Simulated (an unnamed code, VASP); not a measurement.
## Cr2CdS4: VASP beside the unnamed code

Aim: how closely do two programs agree when they are given the same cell, functional and k mesh?

Method: plane waves, with VASP 6.6.1 beside it; single point at PBEsol, single point at LDA and single point at r2SCAN, in the unnamed code.

## (1) Starting point

It takes space group Fd-3m (No. 227, cubic). The conventional cell has a = 10.217 Å, b = 10.217 Å, c = 10.217 Å, α = 90.00°, β = 90.00°, γ = 90.00°. Nearest to Cd lie 4 S at 2.47 Å. Nearest to Cr lie 6 S at 2.42 Å. Nearest to S lie 3 Cr at 2.42 Å and 1 Cd at 2.47 Å. Farther neighbours and most contacts between anions are not listed.

Structure file:

```cif
data_structure
_symmetry_space_group_name_H-M 'P 1'
_symmetry_Int_Tables_number 1
_cell_length_a 7.2248
_cell_length_b 7.2248
_cell_length_c 7.2248
_cell_angle_alpha 60.000
_cell_angle_beta 60.000
_cell_angle_gamma 60.000
_cell_volume 266.66
loop_
_atom_site_label
_atom_site_type_symbol
_atom_site_fract_x
_atom_site_fract_y
_atom_site_fract_z
_atom_site_occupancy
Cd1 Cd 0.75000 0.75000 0.75000 1
Cd2 Cd 0.50000 0.50000 0.50000 1
Cr3 Cr 0.12500 0.62500 0.12500 1
Cr4 Cr 0.12500 0.12500 0.62500 1
Cr5 Cr 0.62500 0.12500 0.12500 1
Cr6 Cr 0.12500 0.12500 0.12500 1
S7 S 0.36070 0.36070 0.91790 1
S8 S 0.88930 0.33210 0.88930 1
S9 S 0.36070 0.36070 0.36070 1
S10 S 0.33210 0.88930 0.88930 1
S11 S 0.36070 0.91790 0.36070 1
S12 S 0.88930 0.88930 0.33210 1
S13 S 0.91790 0.36070 0.36070 1
S14 S 0.88930 0.88930 0.88930 1
```

## (2) the unnamed code: single point, PBEsol

The unnamed code runs on its default PAW (the set named soft_2) files.

With cell and atoms fixed, the geometry can't cause a difference; cores, projectors, grids and the points listed under the comparison can.

input.yaml

```yaml
crystal:
  lattice:
    - [0.0, 5.1087, 5.1087]
    - [5.1087, 0.0, 5.1087]
    - [5.1087, 5.1087, 0.0]
  atoms:
    - { symbol: Cd, position: [0.75, 0.75, 0.75] }
    - { symbol: Cd, position: [0.5, 0.5, 0.5] }
    - { symbol: Cr, position: [0.125, 0.625, 0.125], spin: 3.0 }
    - { symbol: Cr, position: [0.125, 0.125, 0.625], spin: 3.0 }
    - { symbol: Cr, position: [0.625, 0.125, 0.125], spin: 3.0 }
    - { symbol: Cr, position: [0.125, 0.125, 0.125], spin: 3.0 }
    - { symbol: S, position: [0.3607, 0.3607, 0.9179] }
    - { symbol: S, position: [0.8893, 0.3321, 0.8893] }
    - { symbol: S, position: [0.3607, 0.3607, 0.3607] }
    - { symbol: S, position: [0.3321, 0.8893, 0.8893] }
    - { symbol: S, position: [0.3607, 0.9179, 0.3607] }
    - { symbol: S, position: [0.8893, 0.8893, 0.3321] }
    - { symbol: S, position: [0.9179, 0.3607, 0.3607] }
    - { symbol: S, position: [0.8893, 0.8893, 0.8893] }
hamiltonian:
  xc: pbesol
  pseudopotentials: { kind: paw }
magnetization:
  spin_polarized: true
kpoints:
  mp_grid: { grid: [4, 4, 4] }
scf:
  occupations: { method: gaussian, width: 0.03 }
  n_extra_bands: 15
output:
  forces: true
  stress: true
  eigenvalues: true
  write_density: true
  write_potential: true
  elf: true
  volumetric_format: npy
```

Run with:

```bash
dft run input.yaml --threads 4 --pin off --max-ram 9216MiB --backend cpu --events-out ev --progress --plain --runs-dir out
```

Numbers of over 12 decimals in the logs are rounded to 6 here.

The log of the run:

```text
Warning: the band count 87 (scf.n_extra_bands) hosts the net moment |M| = 12.0000 μB (N_el = 144) but caps the reachable moment at 2·n_bands − N_el = 30.0000 μB, below the 94 bands that the automatic rule leaves for it — a moment growing past the seed, or the majority channel's smearing tail, pins there with fewer empty majority states than that count leaves; raise or omit scf.n_extra_bands unless the cap is intended
scf.n_extra_bands = 15 over 72 filled bands (N_el = 144.0): the run solves 87 bands
Engine: dft, aarch64-unknown-linux-gnu
Pseudopotentials: kind: paw
Pseudopotential: Cd, paw, valence charge 20, recommended cutoff 420 eV (normal), Cd.paw
Pseudopotential: Cr, paw, valence charge 14, recommended cutoff 420 eV (normal), Cr.paw
Pseudopotential: S, paw, valence charge 6, recommended cutoff 420 eV (normal), S.paw
Functional definition: PBEsol
  exchange = pbesol_x
  correlation = pbesol_c
Crystal: 14 atoms, lattice volume = 266.662 Å³
Basis set: ecut = 420 eV, 5161 PW (Γ), exchange–correlation on 100×100×100 points (8 copies of the dense FFT grid, shifted against one another)
Bands: 87, of which v1, the nominal top of the filled ones, is band 72 counted from 1 (71 counted from 0)
Symmetry: 48 space group operations
Space group: Fd-3m (ITA 227), of the structure as read, at distance tolerance 6.4e-5 Å
Magnetic group: BNS 227.128 (UNI 1630), of the structure as read, at distance tolerance 6.4e-5 Å
k-points: 8 of 64
Non-local potential: Cd, projectors of the file, l = 0: 3, l = 1: 2, l = 2: 2, l = 3: 1
Non-local potential: Cr, projectors of the file, l = 0: 3, l = 1: 2, l = 2: 3, l = 3: 1
Non-local potential: S, projectors of the file, l = 0: 2, l = 1: 2, l = 2: 2
PAW form: soft (Blöchl's): semilocal exchange-correlation on the pseudo side does not see the compensation charge
PAW frozen core: Cd, regenerated for the run's functional, and the local potential with it (the file was generated under x = pbe(κ = 0.804, μ = 0.219515), c = pbe(β = 0.066725))
PAW frozen core: Cr, regenerated for the run's functional, and the local potential with it (the file was generated under x = pbe(κ = 0.804, μ = 0.219515), c = pbe(β = 0.066725))
PAW frozen core: S, regenerated for the run's functional, and the local potential with it (the file was generated under x = pbe(κ = 0.804, μ = 0.219515), c = pbe(β = 0.066725))
PAW one-centre angular grid: Cd, 590 points (default); XC on 64 Gauss nodes
PAW one-centre angular grid: Cr, 590 points (default); XC on 64 Gauss nodes
PAW one-centre angular grid: S, 110 points (default); XC on 64 Gauss nodes
Initial density: superposition of atomic densities (chi_scale 0.1, normalization cell, long waves kept (reshape's long-wave potential 0.03 eV rms))
Starting moments: Σ|m| = 12 μB on 4 of 14 sites
Initial wavefunctions: pseudopotential atomic-orbital guess
Functional: x = pbesol(κ = 0.804, μ = 0.123457), c = pbesol(β = 0.046)
SCF iter   1: F=—  HF=-36855.188185 eV  |F-HF|=—  |Δ(HF+E_count)|=         —  Δρ=3.39e-2 (↑2.95e-2 ↓3.39e-2)  dr2=6.66e0  dr2_m=6.98e-1  M=11.979 μB ∫|m|=12.715 μB  β_m=0.30  ethr=3.10e-3  ⟨swp⟩=6.2  Hψ=5177  notcnv=0
Mixer restart at iter 1: flushing history
preconditioner: auto → Resta (q_TF=auto, 2.462 Å⁻¹)  ε∞=8.7  [insulator: Δε(μ)=0.476 eV  Ē_g=8.017 eV  σ=0.030 eV  W_gap=0.66  n_scr=64 (ndim 8)  ℏωp=22.3 eV  f_vac=0.001  D(μ)=1.20/eV (n_scr^D=0)  ε∞_Penn≈8.7]
spin=Collinear: Resta preconditioning applied to the charge; magnetization (m = ρ↑ − ρ↓) channel mixes plain (no charge-response kernel on spin).
SCF iter   2: F=—  HF=-36854.316395 eV  |F-HF|=—  |Δ(HF+E_count)|=   8.72e-1  Δρ=2.26e-2 (↑2.01e-2 ↓2.26e-2)  dr2=1.94e0  dr2_m=5.94e-1  M=12.000 μB ∫|m|=12.972 μB  β_m=0.49  ethr=3.10e-3  ⟨swp⟩=2.2  Hψ=2109  notcnv=0  defer=70
SCF iter   3: F=—  HF=-36853.826889 eV  |F-HF|=—  |Δ(HF+E_count)|=   4.90e-1  Δρ=8.86e-3 (↑7.78e-3 ↓8.86e-3)  dr2=3.28e-1  dr2_m=9.29e-2  M=12.000 μB ∫|m|=13.176 μB  β_m=0.59  ethr=1.35e-3  ⟨swp⟩=2.6  Hψ=2159  notcnv=0  defer=71
SCF iter   4: F=—  HF=-36853.775270 eV  |F-HF|=—  |Δ(HF+E_count)|=   5.16e-2  Δρ=1.56e-3 (↑1.56e-3 ↓1.08e-3)  dr2=2.35e-2  dr2_m=8.34e-4  M=12.000 μB ∫|m|=13.310 μB  β_m=0.68  ethr=2.28e-4  ⟨swp⟩=2.1  Hψ=2215  notcnv=0  defer=71
SCF iter   5: F=—  HF=-36853.774862 eV  |F-HF|=—  |Δ(HF+E_count)|=         —  Δρ=5.47e-4 (↑5.47e-4 ↓5.40e-4)  dr2=6.18e-3  dr2_m=1.79e-5  M=12.000 μB ∫|m|=13.313 μB  β_m=0.68  ethr=1.63e-5  ⟨swp⟩=2.2  Hψ=1788  notcnv=0  defer=71
Mixer restart at iter 5: flushing history
SCF iter   6: F=—  HF=-36853.776720 eV  |F-HF|=—  |Δ(HF+E_count)|=   1.86e-3  Δρ=3.37e-4 (↑3.37e-4 ↓3.34e-4)  dr2=2.67e-3  dr2_m=4.31e-6  M=12.000 μB ∫|m|=13.314 μB  β_m=0.83  ethr=4.29e-6  ⟨swp⟩=1.0  Hψ=1392  notcnv=0  defer=71
SCF iter   7: F=—  HF=-36853.778198 eV  |F-HF|=—  |Δ(HF+E_count)|=   1.48e-3  Δρ=2.98e-4 (↑2.98e-4 ↓1.57e-4)  dr2=3.94e-4  dr2_m=2.44e-5  M=12.000 μB ∫|m|=13.310 μB  β_m=0.72  ethr=1.86e-6  ⟨swp⟩=2.0  Hψ=2032  notcnv=0  defer=71
SCF iter   8: F=—  HF=-36853.778257 eV  |F-HF|=—  |Δ(HF+E_count)|=   5.99e-5  Δρ=3.97e-5 (↑3.97e-5 ↓3.68e-5)  dr2=1.60e-5  dr2_m=4.23e-7  M=12.000 μB ∫|m|=13.312 μB  β_m=0.77  ethr=2.74e-7  ⟨swp⟩=2.0  Hψ=2341  notcnv=0  defer=71
SCF iter   9: F=—  HF=-36853.778312 eV  |F-HF|=—  |Δ(HF+E_count)|=   5.44e-5  Δρ=4.38e-5 (↑4.38e-5 ↓2.49e-5)  dr2=1.34e-5  dr2_m=2.91e-7  M=12.000 μB ∫|m|=13.312 μB  β_m=0.78  ethr=1.11e-8  ⟨swp⟩=2.0  Hψ=2416  notcnv=0  defer=71
SCF iter  10: F=—  HF=-36853.778318 eV  |F-HF|=—  |Δ(HF+E_count)|=   6.02e-6  Δρ=1.19e-5 (↑1.19e-5 ↓7.48e-6)  dr2=5.09e-7  dr2_m=1.09e-7  M=12.000 μB ∫|m|=13.312 μB  β_m=0.89  ethr=9.31e-9  ⟨swp⟩=2.4  Hψ=2381  notcnv=0  defer=71
SCF iter  11: F=—  HF=-36853.778318 eV  |F-HF|=—  |Δ(HF+E_count)|=   5.71e-7  Δρ=6.14e-6 (↑6.14e-6 ↓3.11e-6)  dr2=2.26e-7  dr2_m=7.22e-9  M=12.000 μB ∫|m|=13.312 μB  β_m=0.94  ethr=3.53e-10  ⟨swp⟩=2.0  Hψ=2096  notcnv=0  defer=71
SCF iter  12: F=—  HF=-36853.778319 eV  |F-HF|=—  |Δ(HF+E_count)|=   8.78e-8  Δρ=6.50e-7 (↑6.50e-7 ↓6.43e-7)  dr2=5.75e-9  dr2_m=1.32e-11  M=12.000 μB ∫|m|=13.312 μB  β_m=0.97  ethr=1.57e-10  ⟨swp⟩=2.1  Hψ=1927  notcnv=0  defer=71
SCF iter  13: F=-36853.778319 eV  HF=-36853.778319 eV  |F-HF|=3.10e-9  |Δ(HF+E_count)|=   9.08e-9  Δρ=6.62e-7 (↑6.62e-7 ↓3.96e-7)  dr2=3.65e-9  dr2_m=5.09e-11  M=12.000 μB ∫|m|=13.312 μB  ethr=4.00e-12  ⟨swp⟩=9.7  Hψ=8146  notcnv=0
SCF 1 converged in 13 iterations: F = -36853.778319 eV  dr2 = 3.65e-9
  greatest PAW one-centre occupation: 1.000 electrons in one spin orbital (limit 2), on the Cd atom at site 1 (counted from 0), in its partial waves of l = 0
SCF converged after 13 iterations
Magnetization: 12.0000 μB (78.0000 up, 66.0000 down)
Absolute magnetization: 13.3169 μB (∫|ρ↑−ρ↓|, with the PAW one-centre terms)
Spin contamination: 0.2515 ħ² per cell (⟨S²⟩ above its minimum at these occupations)
Per-site moments (μB) at R_I (Å): [(0.014109, 1.016895), (0.014109, 1.016895), (2.707720, 0.997049), (2.707720, 0.997049), (2.707720, 0.997049), (2.707720, 0.997049), (-0.054653, 0.997049), (-0.054653, 0.997049), (-0.054653, 0.997049), (-0.054653, 0.997049), (-0.054653, 0.997049), (-0.054653, 0.997049), (-0.054653, 0.997049), (-0.054653, 0.997049)]
Free energy (F): -36853.778319 eV
Harris-Foulkes:  -36853.778319 eV  (|F-HF|=3.10e-9)
Internal energy: -36853.778319 eV  (E = F + TS)
E sigma→0 (E₀):  -36853.778319 eV
Fermi energy:    8.859846 eV
--- Per-component energies (eV) ---
  E_band       = -2023.017424
  E_kinetic    = 3228.648407
  E_local      = -16190.506224  (includes V_loc(G=0)·N_el)
  E_nonlocal   = 631.948805
  E_hartree    = 7116.568143
  E_xc         = -1670.608000
  E_vxc        = -1846.380476  (∫ρ·V_xc dr)
  E_paw        = -17376.145075  (= ΣΔE_a)
  E_vpaw       = -2079.872389  (= ΣTr[D̂ρ^β])
  E_aug_tail   = 0.001557  (compensation charges beyond the density's cutoff)
  E_ewald      = -12595.505444
  E_core_change = 1.819512  (= ΣΔE_core)
  E_smearing   = -0.000000  (= −TS)
  E_closure    = 0.000000  (closes the sum)
  Σ components = -36853.778319   (vs F -36853.778319, Δ=0.00e0)
--- Forces (eV/Å), atoms counted from 1 ---
  atom   1  Cd    -0.00000000    -0.00000000    -0.00000000
  atom   2  Cd    -0.00000000    -0.00000000     0.00000000
  atom   3  Cr     0.00000000    -0.00000000     0.00000000
  atom   4  Cr     0.00000000    -0.00000000     0.00000000
  atom   5  Cr     0.00000000    -0.00000000    -0.00000000
  atom   6  Cr     0.00000000     0.00000000    -0.00000000
  atom   7  S      0.31048158     0.31048158    -0.31048158
  atom   8  S     -0.31048158     0.31048158    -0.31048158
  atom   9  S     -0.31048158    -0.31048158    -0.31048158
  atom  10  S      0.31048158    -0.31048158    -0.31048158
  atom  11  S      0.31048158    -0.31048158     0.31048158
  atom  12  S     -0.31048158    -0.31048158     0.31048158
  atom  13  S     -0.31048158     0.31048158     0.31048158
  atom  14  S      0.31048158     0.31048158     0.31048158
  max |Σ_I F_I| component: 9.44e-16 eV/Å
--- Stress (GPa, compression-positive) ---
       -2.214966       0.000000      -0.000000
       -0.000000      -2.214966      -0.000000
        0.000000       0.000000      -2.214966
  P = ⅓ Tr σ = -2.2150 GPa (-22.150 kbar)
--- Band table (eV; the first three rows and the last of 16) ---
  k-point 0 ↑: bands = [... 68 lower, 7.7056, 7.9251, 7.9251, 7.9251, 8.0318, 8.0318, 8.0318, 8.3505, ... 11 higher]
  k-point 1 ↑: bands = [... 68 lower, 7.6502, 7.9246, 7.9810, 7.9810, 8.0309, 8.0309, 8.0431, 8.2897, ... 11 higher]
  k-point 2 ↑: bands = [... 68 lower, 7.7469, 7.9239, 7.9572, 7.9572, 8.0420, 8.2661, 8.2661, 8.2934, ... 11 higher]
  k-point 7 ↓: bands = [... 68 lower, 10.3847, 10.3847, 10.6880, 10.6880, 10.8117, 10.8117, 10.9979, 10.9979, ... 11 higher]
```

Wall time 14 s (4 threads of Arm Neoverse V1, shared host); peak memory 1.1 GiB; 55 s of CPU time.

The column dr2 measures how far the density is from self-consistency, as an energy; F and HF (Harris–Foulkes) agree once it is small.

The run ends at a pressure of -2.21 GPa, with forces up to 0.54 eV/Å.

(Continued in part 2 of 3.)

[Lines on the potential files, build, host, timing and source positions are cut from VASP's logs without a mark.]

[Logs are printed without paths, hosts, clocks, repeated set-up lines and the standing remarks that a program may print on its own settings, such as how far it seeks lower states.]

[Hosts, paths, dates, database ids (printed as entryN), source tags and the programs' standing remarks are cut or masked in the printed files.]
